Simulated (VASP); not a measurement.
# LuBi2ClO4 (P4/mmm) in VASP: electric field gradients with PBEsol

Aim: the electric field gradients of LuBi2ClO4 with PBEsol.

Everything below comes from runs of VASP 6.6.1. Logs are shortened: lines on timing, memory, paths and dates and some standing lists are left out, and cuts for length are marked.

**1. The cell of the first run**

It takes space group P4/mmm (No. 123, tetragonal). The conventional cell has a = 3.823 Å, b = 3.823 Å, c = 8.856 Å, α = 90.00°, β = 90.00°, γ = 90.00°. Lu (site symmetry 4/mmm) has 8 O at 2.34 Å within 3.1 Å. Within 2.9 Å of Bi (site symmetry 4mm) lie 4 O at 2.23 Å. Cl (site symmetry 4/mmm) has 8 Bi at 3.33 Å and 8 O at 3.63 Å and 4 Cl at 3.82 Å and 2 Lu at 4.43 Å within 4.5 Å. O (site symmetry 2mm) has 2 Bi at 2.23 Å and 2 Lu at 2.34 Å and 5 O at 2.69 to 2.70 Å within 2.9 Å.

**2. Electric field gradients, PBEsol**

Contents of INCAR:

```
SYSTEM = LuBi2ClO4
PREC     = Accurate       ! precision mode
ENCUT    = 520            ! plane-wave cutoff, eV
EDIFF    = 1E-8           ! SCF threshold, eV
ISMEAR   = 0              ! smearing method
SIGMA    = 0.01           ! smearing width, eV
LREAL    = .FALSE.        ! projectors in reciprocal space
LASPH    = .TRUE.         ! aspherical terms in the spheres
NELM     = 120            ! most SCF steps
ALGO     = Normal         ! electronic algorithm
ISIF     = 2              ! what is computed and relaxed
LWAVE    = .FALSE.        ! write WAVECAR
LCHARG   = .FALSE.        ! write CHGCAR
GGA      = PS             ! functional
LEFG     = .TRUE.       
NBANDS   = 53             ! bands
GGA_COMPAT= .FALSE.
```

Contents of KPOINTS:

```
Automatic mesh
0
G
  5 5 2
  0 0 0
```

Contents of POSCAR:

```
LuBi2ClO4
1.0
    3.8232000000      0.0000000000      0.0000000000
    0.0000000000      3.8232000000      0.0000000000
    0.0000000000      0.0000000000      8.8560000000
Lu Bi Cl O
1 2 1 4
Direct
    0.0000000000      0.0000000000      0.0000000000
    0.5000000000      0.5000000000      0.7193000000
    0.5000000000      0.5000000000      0.2807000000
    0.0000000000      0.0000000000      0.5000000000
    0.5000000000      0.0000000000      0.8480000000
    0.0000000000      0.5000000000      0.8480000000
    0.5000000000      0.0000000000      0.1520000000
    0.0000000000      0.5000000000      0.1520000000
```

Potentials or basis: VASP PAW PBE potentials, release 64 (Lu, Bi_d, Cl, O).

Started as:

```console
cat potpaw_PBE.64/Lu/POTCAR potpaw_PBE.64/Bi_d/POTCAR potpaw_PBE.64/Cl/POTCAR potpaw_PBE.64/O/POTCAR > POTCAR
mpirun -np 1 vasp_std > vasp.out
```

OUTCAR:

```text
SYSTEM = LuBi2ClO4
   PREC = Accurate
   ENCUT = 520
   EDIFF = 1E-8
   ISMEAR = 0
   LREAL = .FALSE.
   LASPH = .TRUE.
   NELM = 120
   ISIF = 2
   GGA = PS

 ion  position               nearest neighbor table
   1  0.000  0.000  0.000-   5 2.34   6 2.34   7 2.34   8 2.34   6 2.34   8 2.34   5 2.34   7 2.34
                             2 3.67   3 3.67   2 3.67   3 3.67   2 3.67   3 3.67   2 3.67   3 3.67
   2  0.500  0.500  0.719-   5 2.23   6 2.23   5 2.23   6 2.23   1 3.67   1 3.67   1 3.67   1 3.67
                             3 3.88
   3  0.500  0.500  0.281-   7 2.23   8 2.23   7 2.23   8 2.23   1 3.67   1 3.67   1 3.67   1 3.67
                             2 3.88
   4  0.000  0.000  0.500-
   5  0.500  0.000  0.848-   2 2.23   2 2.23   1 2.34   1 2.34
   6  0.000  0.500  0.848-   2 2.23   2 2.23   1 2.34   1 2.34
   7  0.500  0.000  0.152-   3 2.23   3 2.23   1 2.34   1 2.34
   8  0.000  0.500  0.152-   3 2.23   3 2.23   1 2.34   1 2.34

  LATTYP: Found a simple tetragonal cell.
 ALAT       =     3.8232000000
 C/A-ratio  =     2.3163841808

  Lattice vectors:

 A1 = (   3.8232000000,   0.0000000000,   0.0000000000)
 A2 = (   0.0000000000,   3.8232000000,   0.0000000000)
 A3 = (   0.0000000000,   0.0000000000,   8.8560000000)

Analysis of symmetry for initial positions (statically):
=====================================================================
 Subroutine PRICEL returns:
 Original cell was already a primitive cell.

 Routine SETGRP: Setting up the symmetry group for a
 simple tetragonal supercell.

 Subroutine GETGRP returns: Found 16 space group operations
 (whereof 16 operations were pure point group operations)
 out of a pool of 16 trial point group operations.

The static configuration has the point symmetry D_4h.

Analysis of symmetry for dynamics (positions and initial velocities):
=====================================================================
 Subroutine PRICEL returns:
 Original cell was already a primitive cell.

 Routine SETGRP: Setting up the symmetry group for a
 simple tetragonal supercell.

 Subroutine GETGRP returns: Found 16 space group operations
 (whereof 16 operations were pure point group operations)
 out of a pool of 16 trial point group operations.

The dynamic configuration has the point symmetry D_4h.

 Subroutine INISYM returns: Found 16 space group operations
 (whereof 16 operations are pure point group operations),
 and found     1 'primitive' translations

----------------------------------------------------------------------------------------

                                     Primitive cell

  volume of cell :     129.4469

  direct lattice vectors                    reciprocal lattice vectors
     3.823200000  0.000000000  0.000000000     0.261560996  0.000000000  0.000000000
     0.000000000  3.823200000  0.000000000     0.000000000  0.261560996  0.000000000
     0.000000000  0.000000000  8.856000000     0.000000000  0.000000000  0.112917796

  length of vectors
     3.823200000  3.823200000  8.856000000     0.261560996  0.261560996  0.112917796

  position of ions in fractional coordinates (direct lattice)
     0.000000000  0.000000000  0.000000000
     0.500000000  0.500000000  0.719300000
     0.500000000  0.500000000  0.280700000
     0.000000000  0.000000000  0.500000000
     0.500000000  0.000000000  0.848000000
     0.000000000  0.500000000  0.848000000
     0.500000000  0.000000000  0.152000000
     0.000000000  0.500000000  0.152000000

  ion indices of the primitive-cell ions
   primitive index   ion index
                 1           1
                 2           2
                 3           3
                 4           4
[... 62 lines left out ...]
   NELM   =    120;   NELMIN=  2; NELMDL= -5     # of ELM steps
   EDIFF  = 0.1E-07   stopping-criterion for ELM
   LREAL  =      F    real-space projection
   EDIFFG = 0.1E-06   stopping-criterion for IOM
   NSW    =      0    number of steps for IOM
   IBRION =     -1    ionic relax: 0-MD 1-quasi-New 2-CG
   NFREE  =      0    steps in history (QN), initial steepest desc. (CG)
   ISIF   =      2    stress and relaxation
   ISYM   =      2    0-nonsym 1-usesym 2-fastsym
   POTIM  = 0.5000    time-step for ionic-motion
   TEBEG  =    0.0;   TEEND  =   0.0 temperature during run
   PSTRESS=    0.0 pullay stress
   NELECT =      86.0000    total number of electrons
   NUPDOWN=      -1.0000    fix difference up-down
   EMIN   =  10.00;   EMAX   =-10.00  energy-range for DOS
   EFERMI =   0.00;   METHOD = LEGACY
   ISMEAR =     0;   SIGMA  =   0.01  broadening in eV -4-tet -1-fermi 0-gaus
   EFERMI_NEDOS =   21; number of points for ismear=-14 and -15
   IALGO  =     38    algorithm
   IMIX   =      4    mixing-type and parameters
     AMIX     =   0.40;   BMIX     =  1.00
     AMIX_MAG =   1.60;   BMIX_MAG =  1.00
  volume/ion in A,a.u.               =      16.18       109.19
  Fermi-wavevector in a.u.,A,eV,Ry     =   1.428490  2.699454 27.763813  2.040583
  Thomas-Fermi vector in A             =   2.548546
   LORBIT       =      0    0 simple, 1 ext, 2 COOP (PROOUT), +10 PAW based schemes
   GGA     = PS    functional components
   LHFCALC =     F    Hartree Fock is set to
   AEXX    =    0.0000 exact exchange contribution
   IVDW    =     0    specifies the selected vdW correction
   LEPSILON=     F    determine dielectric tensor
   LRPA    =     F    only Hartree local field effects (RPA)
 non-spin polarized calculation
 Gauss-broadening in eV      SIGMA  =   0.01
  energy-cutoff  :      520.00
  volume of cell :      129.45
 maximum number of plane-waves:      3512
   NGX = 15   NGY = 15   NGZ = 33

 number of electron      85.9999988 magnetization

 Free energy of the ion-electron system (eV)
  ---------------------------------------------------
  ext. energy  EPLUGINS =         0.00000000
  ---------------------------------------------------
  free energy    TOTEN  =       -52.86099734 eV

  energy without entropy =      -52.86099734  energy(sigma->0) =      -52.86099734

 E-fermi :   4.4476     XC(G=0): -10.9473

 val. band max:        4.4001791665   @ k =   0.4000   0.4000   0.5000
 cond. band min:       5.7417202692   @ k =   0.0000   0.0000   0.0000
 fundamental gap:      1.3415411027
 Fermi energy:         4.4475915411

 k-point     1 :       0.0000    0.0000    0.0000
  band No.  band energies     occupation
      1     -49.0814      2.00000
      2     -19.9927      2.00000
      3     -19.8162      2.00000
      4     -19.8162      2.00000
      5     -17.6123      2.00000
      6     -17.6068      2.00000
[... 661 lines left out ...]
     52      12.7761      0.00000
     53      13.3617      0.00000

------------------------ aborting loop because EDIFF is reached ----------------------------------------

  FORCE on cell =-STRESS in cart. coord.  units (eV):
  Direction    XX          YY          ZZ          XY          YZ          ZX
  --------------------------------------------------------------------------------------
  -------------------------------------------------------------------------------------
  Total       -0.4616609     -0.4616609     -0.8209215      0.0000000      0.0000000     -0.0000000
  in kB       -5.7140231     -5.7140231    -10.1606283      0.0000000      0.0000000     -0.0000000
  external PRESSURE =      -7.1962248 kB  Pullay stress =       0.0000000 kB

 VOLUME and BASIS-vectors are now :
 -----------------------------------------------------------------------------
  energy-cutoff  :      520.00
  volume of cell :      129.45
      direct lattice vectors                 reciprocal lattice vectors
     3.823200000  0.000000000  0.000000000     0.261560996  0.000000000  0.000000000
     0.000000000  3.823200000  0.000000000     0.000000000  0.261560996  0.000000000
     0.000000000  0.000000000  8.856000000     0.000000000  0.000000000  0.112917796

 POSITION                                       TOTAL-FORCE (eV/Angst)
 -----------------------------------------------------------------------------------
      0.00000      0.00000      0.00000         0.000000      0.000000      0.000000
      1.91160      1.91160      6.37012         0.000000     -0.000000      0.119123
      1.91160      1.91160      2.48588        -0.000000      0.000000     -0.119123
      0.00000      0.00000      4.42800         0.000000      0.000000      0.000000
      1.91160      0.00000      7.50989         0.000000     -0.000000     -0.006670
      0.00000      1.91160      7.50989         0.000000      0.000000     -0.006670
      1.91160      0.00000      1.34611         0.000000     -0.000000      0.006670
      0.00000      1.91160      1.34611        -0.000000     -0.000000      0.006670
 -----------------------------------------------------------------------------------
    total drift:                                0.000000      0.000000      0.000000

  FREE ENERGIE OF THE ION-ELECTRON SYSTEM (eV)
  ---------------------------------------------------
  free  energy   TOTEN  =       -52.8609973372 eV

  energy  without entropy=      -52.8609973372  energy(sigma->0) =      -52.86099734

 Electric field gradients (V/A^2)
---------------------------------------------------------------------
 ion       V_xx      V_yy      V_zz      V_xy      V_xz      V_yz
---------------------------------------------------------------------
   1      19.124    19.124   -38.248    -0.000     0.000    -0.000
   2     115.421   115.421  -230.842    -0.000     0.000     0.000
   3     115.421   115.421  -230.842    -0.000    -0.000    -0.000
   4      -0.894    -0.894     1.788     0.000    -0.000     0.000
   5     -59.358    57.197     2.161    -0.000    -0.000     0.000
   6      57.197   -59.358     2.161     0.000    -0.000    -0.000
   7     -59.358    57.197     2.161    -0.000     0.000    -0.000
   8      57.197   -59.358     2.161     0.000    -0.000    -0.000
---------------------------------------------------------------------

 Electric field gradients after diagonalization (V/A^2)
 (convention: |V_zz| > |V_xx| > |V_yy|)
----------------------------------------------------------------------
 ion       V_xx      V_yy      V_zz     asymmetry (V_yy - V_xx)/ V_zz
----------------------------------------------------------------------
   1      19.124    19.124   -38.248       0.000
   2     115.421   115.421  -230.842       0.000
   3     115.421   115.421  -230.842       0.000
   4      -0.894    -0.894     1.788       0.000
   5      57.197     2.161   -59.358       0.927
   6      57.197     2.161   -59.358       0.927
   7      57.197     2.161   -59.358       0.927
   8      57.197     2.161   -59.358       0.927
----------------------------------------------------------------------

           NMR quadrupolar parameters

 Cq : quadrupolar parameter    Cq=e*Q*V_zz/h
 eta: asymmetry parameters     (V_yy - V_xx)/ V_zz
 Q  : nuclear electric quadrupole moment in mb (millibarn)
----------------------------------------------------------------------
 ion       Cq(MHz)       eta       Q (mb)
----------------------------------------------------------------------
   1      -0.092       0.000       1.000
   2      -0.558       0.000       1.000
   3      -0.558       0.000       1.000
   4       0.004       0.000       1.000
   5      -0.144       0.927       1.000
   6      -0.144       0.927       1.000
   7      -0.144       0.927       1.000
   8      -0.144       0.927       1.000
----------------------------------------------------------------------
```

Wall time 2.8 min (1 thread of Intel Xeon (Emerald Rapids), shared host); peak memory 0.28 GiB.

Results:

```yaml
Free_energy: -52.8610 eV
Pressure: -0.7 GPa
Largest_force: 0.119 eV/Å
Band_gap_on_the_k_mesh: 1.34 eV (least direct gap 1.48 eV)
Largest_electric_field_gradient_by_atom: Lu -38.2; Bi -230.8; Cl +1.8; O -59.4 V/Å²
```

Forces in eV/Å, atoms in the order of the input:
```
Lu   0.000  0.000  0.000
Bi   0.000  0.000  0.119
Bi   0.000  0.000 -0.119
Cl   0.000  0.000  0.000
O    0.000  0.000 -0.007
O    0.000  0.000 -0.007
O    0.000  0.000  0.007
O    0.000  0.000  0.007
```

Electric field gradients, principal values (V/Å²):
| atom | least | middle | greatest (by size) |
| --- | --- | --- | --- |
| 1 Lu | 19.124 | 19.124 | -38.248 |
| 2 Bi | 115.421 | 115.421 | -230.842 |
| 3 Bi | 115.421 | 115.421 | -230.842 |
| 4 Cl | -0.894 | -0.894 | 1.788 |
| 5 O | 2.161 | 57.197 | -59.358 |
| 6 O | 2.161 | 57.197 | -59.358 |
| 7 O | 2.161 | 57.197 | -59.358 |
| 8 O | 2.161 | 57.197 | -59.358 |

Caveat: without QUAD_EFG the Cq values of the log hold for a quadrupole moment of 1 mb, not for the nuclei; the PAW data sets were made with another functional, which shifts forces and pressure a little; spin-orbit coupling is left out, which moves the levels of the heavy elements. Expect the measured gap to be larger: semilocal functionals such as PBEsol lack the derivative discontinuity.
